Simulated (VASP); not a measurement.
# CaSiAu (P-6m2) in VASP: a series of runs

CaSiAu is run at these levels: PBEsol+D3(BJ), BLYP+D3(BJ), PBEsol; tasks: single point.

All numbers are computed with VASP 6.6.1; they aren't measurements. Logs are shortened: lines on timing, memory, paths and dates and some standing lists are left out, and cuts for length are marked.

**1. The cell of the first run**

Symmetry: P-6m2, No. 187, hexagonal system. The conventional cell has a = 4.366 Å, b = 4.366 Å, c = 3.433 Å, α = 90.00°, β = 90.00°, γ = 120.00°. Within 4.0 Å of Ca (site symmetry -6m2) lie 6 Au at 3.05 Å and 6 Si at 3.05 Å and 2 Ca at 3.43 Å. Within 3.3 Å of Si (site symmetry -6m2) lie 3 Au at 2.52 Å and 6 Ca at 3.05 Å. Within 3.3 Å of Au (site symmetry -6m2) lie 3 Si at 2.52 Å and 6 Ca at 3.05 Å.

**2. Single point, PBEsol+D3(BJ)**

INCAR reads:

```
  ALGO = Normal
  EDIFF = 1E-6
  ENCUT = 500
  GGA = PS
  GGA_COMPAT = F
  ISIF = 2
  ISMEAR = -1
  IVDW = 12
  LASPH = T
  LCHARG = F
  LREAL = F
  LWAVE = F
  NBANDS = 20
  NELM = 120
  PREC = Accurate
  SIGMA = 0.1
```

KPOINTS reads:

```
k-points
0
Gamma
  7 7 7
```

POSCAR reads:

```
CaSiAu
1.0
    4.3664175731      0.0000000000      0.0000000000
   -2.1832087866      3.7814285419      0.0000000000
    0.0000000000      0.0000000000      3.4327555912
Ca Si Au
1 1 1
Direct
    0.3333333333      0.6666666667      0.0000000000
    0.0000000000      0.0000000000      0.5000000000
    0.6666666667      0.3333333333      0.5000000000
```

Potentials or basis: VASP PAW PBE potentials, release 64 (Ca_sv, Si, Au).

Started as:

```sh
> cat potpaw_PBE.64/Ca_sv/POTCAR potpaw_PBE.64/Si/POTCAR potpaw_PBE.64/Au/POTCAR > POTCAR
> mpirun -np 1 vasp_std > vasp.out
```

OUTCAR:

```text
EDIFF = 1E-6
   ENCUT = 500
   GGA = PS
   ISIF = 2
   ISMEAR = -1
   IVDW = 12
   LASPH = T
   LREAL = F
   NELM = 120
   PREC = Accurate
 IVDW          = 12

 ion  position               nearest neighbor table
   1  0.333  0.667  0.000-   3 3.05   3 3.05   2 3.05   2 3.05   3 3.05   3 3.05   2 3.05   2 3.05
                             2 3.05   2 3.05   3 3.05   3 3.05
   2  0.000  0.000  0.500-   3 2.52   3 2.52   3 2.52   1 3.05   1 3.05   1 3.05   1 3.05   1 3.05
                             1 3.05
   3  0.667  0.333  0.500-   2 2.52   2 2.52   2 2.52   1 3.05   1 3.05   1 3.05   1 3.05   1 3.05
                             1 3.05

  LATTYP: Found a hexagonal cell.
 ALAT       =     4.3664175731
 C/A-ratio  =     0.7861720813

  Lattice vectors:

 A1 = (   4.3664175731,   0.0000000000,   0.0000000000)
 A2 = (  -2.1832087866,   3.7814285419,   0.0000000000)
 A3 = (   0.0000000000,   0.0000000000,   3.4327555912)

Analysis of symmetry for initial positions (statically):
=====================================================================
 Subroutine PRICEL returns:
 Original cell was already a primitive cell.

 Routine SETGRP: Setting up the symmetry group for a
 hexagonal supercell.

 Subroutine GETGRP returns: Found 12 space group operations
 (whereof 12 operations were pure point group operations)
 out of a pool of 24 trial point group operations.

The static configuration has the point symmetry D_3h.

Analysis of symmetry for dynamics (positions and initial velocities):
=====================================================================
 Subroutine PRICEL returns:
 Original cell was already a primitive cell.

 Routine SETGRP: Setting up the symmetry group for a
 hexagonal supercell.

 Subroutine GETGRP returns: Found 12 space group operations
 (whereof 12 operations were pure point group operations)
 out of a pool of 24 trial point group operations.

The dynamic configuration has the point symmetry D_3h.

 Subroutine INISYM returns: Found 12 space group operations
 (whereof 12 operations are pure point group operations),
 and found     1 'primitive' translations

----------------------------------------------------------------------------------------

                                     Primitive cell

  volume of cell :      56.6792

  direct lattice vectors                    reciprocal lattice vectors
     4.366417573  0.000000000  0.000000000     0.229020698  0.132225162  0.000000000
    -2.183208787  3.781428542  0.000000000     0.000000000  0.264450323  0.000000000
     0.000000000  0.000000000  3.432755591     0.000000000  0.000000000  0.291311156

  length of vectors
     4.366417573  4.366417573  3.432755591     0.264450323  0.264450323  0.291311156

  position of ions in fractional coordinates (direct lattice)
     0.333333333  0.666666667  0.000000000
     0.000000000  0.000000000  0.500000000
     0.666666667  0.333333333  0.500000000

  ion indices of the primitive-cell ions
   primitive index   ion index
                 1           1
                 2           2
                 3           3

----------------------------------------------------------------------------------------

 KPOINTS: k-points

Automatic generation of k-mesh.
 Grid dimensions read from file:
 generate k-points for:    7    7    7

 Generating k-lattice:

  Cartesian coordinates                     Fractional coordinates (reciprocal lattice)
     0.032717243  0.018889309  0.000000000     0.142857143  0.000000000  0.000000000
     0.000000000  0.037778618  0.000000000     0.000000000  0.142857143  0.000000000
     0.000000000  0.000000000  0.041615879     0.000000000  0.000000000  0.142857143

  Length of vectors
     0.037778618  0.037778618  0.041615879

  Shift w.r.t. Gamma in fractional coordinates (k-lattice)
     0.000000000  0.000000000  0.000000000

 Subroutine IBZKPT returns following result:
 ===========================================

 Found     32 irreducible k-points:

 Following reciprocal coordinates:
            Coordinates               Weight
  0.000000  0.000000  0.000000      1.000000
  0.142857 -0.000000  0.000000      6.000000
  0.285714  0.000000  0.000000      6.000000
  0.428571 -0.000000  0.000000      6.000000
  0.142857  0.142857  0.000000      6.000000
  0.285714  0.142857  0.000000     12.000000
[... 16 lines left out ...]
  0.428571  0.142857  0.285714     12.000000
  0.285714  0.285714  0.285714     12.000000
 [... further k-points ...]
   k-points           NKPTS =     32   k-points in BZ     NKDIM =     32   number of bands    NBANDS=     20
   number of dos      NEDOS =    301   number of ions     NIONS =      3
   total plane-waves  NPLWV =  28672
   dimension x,y,z NGX =    32 NGY =   32 NGZ =   28
   dimension x,y,z NGXF=    64 NGYF=   64 NGZF=   56
   ions per type =               1   1   1
   NGX,Y,Z   is equivalent  to a cutoff of  12.18, 12.18, 13.56 a.u.
   NGXF,Y,Z  is equivalent  to a cutoff of  24.37, 24.37, 27.12 a.u.
 SYSTEM =  unknown system
   PREC   = accura    normal or accurate (medium, high low for compatibility)
   ISTART =      0    job   : 0-new  1-cont  2-samecut
   ICHARG =      2    charge: 1-file 2-atom 10-const
   ISPIN  =      1    spin polarized calculation?
   LNONCOLLINEAR =      F non collinear calculations
   LSORBIT =      F    spin-orbit coupling
   LASPH  =      T    aspherical Exc in radial PAW
   ENCUT  =  500.0 eV  36.75 Ry    6.06 a.u.   7.96  7.96  6.26*2*pi/ulx,y,z
   NELM   =    120;   NELMIN=  2; NELMDL= -5     # of ELM steps
   EDIFF  = 0.1E-05   stopping-criterion for ELM
   LREAL  =      F    real-space projection
   EDIFFG = 0.1E-04   stopping-criterion for IOM
   NSW    =      0    number of steps for IOM
   IBRION =     -1    ionic relax: 0-MD 1-quasi-New 2-CG
   NFREE  =      0    steps in history (QN), initial steepest desc. (CG)
   ISIF   =      2    stress and relaxation
   ISYM   =      2    0-nonsym 1-usesym 2-fastsym
   POTIM  = 0.5000    time-step for ionic-motion
   TEBEG  =    0.0;   TEEND  =   0.0 temperature during run
   PSTRESS=    0.0 pullay stress
   NELECT =      25.0000    total number of electrons
   NUPDOWN=      -1.0000    fix difference up-down
   EMIN   =  10.00;   EMAX   =-10.00  energy-range for DOS
   EFERMI =   0.00;   METHOD = LEGACY
   ISMEAR =    -1;   SIGMA  =   0.10  broadening in eV -4-tet -1-fermi 0-gaus
   EFERMI_NEDOS =   21; number of points for ismear=-14 and -15
   IALGO  =     38    algorithm
   IMIX   =      4    mixing-type and parameters
     AMIX     =   0.40;   BMIX     =  1.00
     AMIX_MAG =   1.60;   BMIX_MAG =  1.00
  volume/ion in A,a.u.               =      18.89       127.50
  Fermi-wavevector in a.u.,A,eV,Ry     =   1.246178  2.354935 21.129305  1.552960
  Thomas-Fermi vector in A             =   2.380367
   LORBIT       =      0    0 simple, 1 ext, 2 COOP (PROOUT), +10 PAW based schemes
   GGA     = PS    functional components
   LHFCALC =     F    Hartree Fock is set to
   AEXX    =    0.0000 exact exchange contribution
   IVDW    =    12    specifies the selected vdW correction
   LEPSILON=     F    determine dielectric tensor
   LRPA    =     F    only Hartree local field effects (RPA)
 non-spin polarized calculation
  energy-cutoff  :      500.00
  volume of cell :       56.68
 maximum number of plane-waves:      1452
 NGX is ok and might be reduce to    32
   NGX = 15   NGY = 15   NGZ = 13

 number of electron      25.0000001 magnetization

 Free energy of the ion-electron system (eV)
  ---------------------------------------------------
  ext. energy  EPLUGINS =         0.00000000
  ---------------------------------------------------
  free energy    TOTEN  =       -13.83536423 eV

  energy without entropy =      -13.81030230  energy(sigma->0) =      -13.82283326

 E-fermi :   7.0598     XC(G=0): -11.0258

 val. band max:        7.0080434972   @ k =   0.0000   0.0000   0.1429
 cond. band min:       7.0688602079   @ k =   0.0000   0.0000   0.1429
 fundamental gap:      0.0608167107
 Fermi energy:         7.0598101482

 k-point     1 :       0.0000    0.0000    0.0000
  band No.  band energies     occupation
      1     -33.1047      2.00000
      2     -14.2678      2.00000
      3     -14.2678      2.00000
      4     -14.1604      2.00000
      5      -3.1939      2.00000
      6       0.9812      2.00000
[... 12 lines left out ...]
     19      11.7604      0.00000
     20      13.9038      0.00000

 k-point     2 :       0.1429   -0.0000    0.0000
  band No.  band energies     occupation
      1     -33.1041      2.00000
      2     -14.2820      2.00000
      3     -14.2699      2.00000
      4     -14.1601      2.00000
      5      -2.9722      2.00000
      6       0.8730      2.00000
[... 12 lines left out ...]
     19      12.1818      0.00000
     20      14.1619      0.00000

 k-point     3 :       0.2857    0.0000    0.0000
  band No.  band energies     occupation
      1     -33.1026      2.00000
      2     -14.3130      2.00000
      3     -14.2746      2.00000
      4     -14.1595      2.00000
      5      -2.3964      2.00000
      6       0.6953      2.00000
[... 12 lines left out ...]
     19      12.8512      0.00000
     20      14.2774      0.00000

 k-point     4 :       0.4286   -0.0000    0.0000
  band No.  band energies     occupation
      1     -33.1013      2.00000
      2     -14.3373      2.00000
      3     -14.2783      2.00000
      4     -14.1590      2.00000
      5      -1.8178      2.00000
      6       0.7631      2.00000
[... 429 lines left out ...]
 k-point    23 :       0.4286    0.1429    0.2857
  band No.  band energies     occupation
      1     -33.0839      2.00000
      2     -14.3567      2.00000
      3     -14.2971      2.00000
      4     -14.2628      2.00000
      5      -1.2555      2.00000
      6       1.1667      2.00000
[... 12 lines left out ...]
     19      13.3039      0.00000
     20      14.6877      0.00000

 k-point    24 :       0.2857    0.2857    0.2857
  band No.  band energies     occupation
      1     -33.0838      2.00000
      2     -14.3560      2.00000
      3     -14.2898      2.00000
      4     -14.2732      2.00000
      5      -1.1797      2.00000
      6       1.1319      2.00000
[... 12 lines left out ...]
     19      13.0043      0.00000
     20      14.4851      0.00000

 [... further k-points ...]

------------------------ aborting loop because EDIFF is reached ----------------------------------------

 Edisp (eV)   -1.36346

 E8    (eV) :    -0.9324

  FORCE on cell =-STRESS in cart. coord.  units (eV):
  Direction    XX          YY          ZZ          XY          YZ          ZX
  --------------------------------------------------------------------------------------
  -------------------------------------------------------------------------------------
  Total       0.03073     0.03073     0.03454    -0.00000    -0.00000     0.00000
  in kB       0.86875     0.86875     0.97624    -0.00000    -0.00000     0.00000
  external pressure =        0.90 kB  Pullay stress =        0.00 kB

 VOLUME and BASIS-vectors are now :
 -----------------------------------------------------------------------------
  energy-cutoff  :      500.00
  volume of cell :       56.68
      direct lattice vectors                 reciprocal lattice vectors
     4.366417573  0.000000000  0.000000000     0.229020698  0.132225162  0.000000000
    -2.183208787  3.781428542  0.000000000     0.000000000  0.264450323  0.000000000
     0.000000000  0.000000000  3.432755591     0.000000000  0.000000000  0.291311156

 POSITION                                       TOTAL-FORCE (eV/Angst)
 -----------------------------------------------------------------------------------
     -0.00000      2.52095      0.00000         0.000000     -0.000000      0.000000
      0.00000      0.00000      1.71638         0.000000     -0.000000      0.000000
      2.18321      1.26048      1.71638        -0.000000      0.000000      0.000000
 -----------------------------------------------------------------------------------
    total drift:                                0.000000     -0.000000     -0.000000

  FREE ENERGIE OF THE ION-ELECTRON SYSTEM (eV)
  ---------------------------------------------------
  free  energy   TOTEN  =       -15.1988224740 eV

  energy  without entropy=      -15.1737605448  energy(sigma->0) =      -15.18629151
```

Run time: 50 s. Hardware: 1 thread of Intel Xeon 8259CL, shared host; peak memory 0.21 GiB.

What came out:

```yaml
Free_energy: -15.1988 eV
Pressure: 0.1 GPa
Band_gap_on_the_k_mesh: zero (an odd number of electrons rules out a gap without spin polarisation)
Dispersion_energy_per_atom: -0.454 eV
```

Caveat: the PAW data sets were made with another functional, which shifts forces and pressure a little; spin-orbit coupling is left out, which moves the levels of the heavy elements.

**3. Single point, BLYP+D3(BJ)**

This run uses another cell than the first one, of 19.60 Å³/atom.

INCAR reads:

```
SYSTEM = CaSiAu
AGGAC    = 1.0          
AGGAX    = 1.0          
ALDAC    = 0.0          
ALDAX    = 1.0          
ALGO     = Normal         ! electronic algorithm
EDIFF    = 1E-6           ! SCF threshold, eV
ENCUT    = 500            ! plane-wave cutoff, eV
GGA      = B5             ! functional
GGA_COMPAT= .FALSE.      
ISIF     = 2              ! what is computed and relaxed
ISMEAR   = -1             ! smearing method
IVDW     = 12             ! dispersion correction
LASPH    = .TRUE.         ! aspherical terms in the spheres
LCHARG   = .FALSE.        ! write CHGCAR
LREAL    = .FALSE.        ! projectors in reciprocal space
LWAVE    = .FALSE.        ! write WAVECAR
NBANDS   = 20             ! bands
NELM     = 120            ! most SCF steps
PREC     = Accurate       ! precision mode
SIGMA    = 0.1            ! smearing width, eV
VDW_A1   = 0.4298       
VDW_A2   = 4.2359       
VDW_S6   = 1.0          
VDW_S8   = 2.6996
```

KPOINTS reads:

```
k-points
0
G
  7 7 7
  0 0 0
```

POSCAR reads:

```
CaSiAu
1.0
    4.4113721938      0.0000000000      0.0000000000
   -2.2056860969      3.8203603854      0.0000000000
    0.0000000000      0.0000000000      3.4886225362
Ca Si Au
1 1 1
Direct
    0.3333333333      0.6666666667      0.0000000000
    0.0000000000      0.0000000000      0.5000000000
    0.6666666667      0.3333333333      0.5000000000
```

Potentials or basis: VASP PAW PBE potentials, release 64 (Ca_sv, Si, Au).

Started as:

```sh
> cat potpaw_PBE.64/Ca_sv/POTCAR potpaw_PBE.64/Si/POTCAR potpaw_PBE.64/Au/POTCAR > POTCAR
> mpirun -np 1 vasp_std > vasp.out
```

Run time: 70 s. Hardware: 1 thread of Intel Xeon 8259CL, shared host; peak memory 0.21 GiB.

It converged, with:

* Free energy: -13.4107 eV
* Pressure: 0.4 GPa
* Band gap on the k mesh: zero (an odd number of electrons rules out a gap without spin polarisation)
* Dispersion energy per atom: -1.054 eV

Stress tensor (GPa, compression positive):
```
0.48 0.00 0.00
0.00 0.48 0.00
0.00 0.00 0.21
```

Levels at points of the mesh, in eV from the Fermi level:
| k point | band 10 | band 11 | band 12 | band 13 | band 14 | band 15 |
| --- | --- | --- | --- | --- | --- | --- |
| (0.00, 0.00, 0.00) | -4.69 | -0.26 | -0.26 | 0.00 | 1.70 | 2.48 |

Caveat: the dispersion term is far too large for a dense solid, which distorts pressure and volume; the PAW data sets were made with another functional, which shifts forces and pressure a little; spin-orbit coupling is left out, which moves the levels of the heavy elements.

[end of part 1 of 2]

The gap in the log of VASP goes by the Fermi energy; the results here count the filled bands.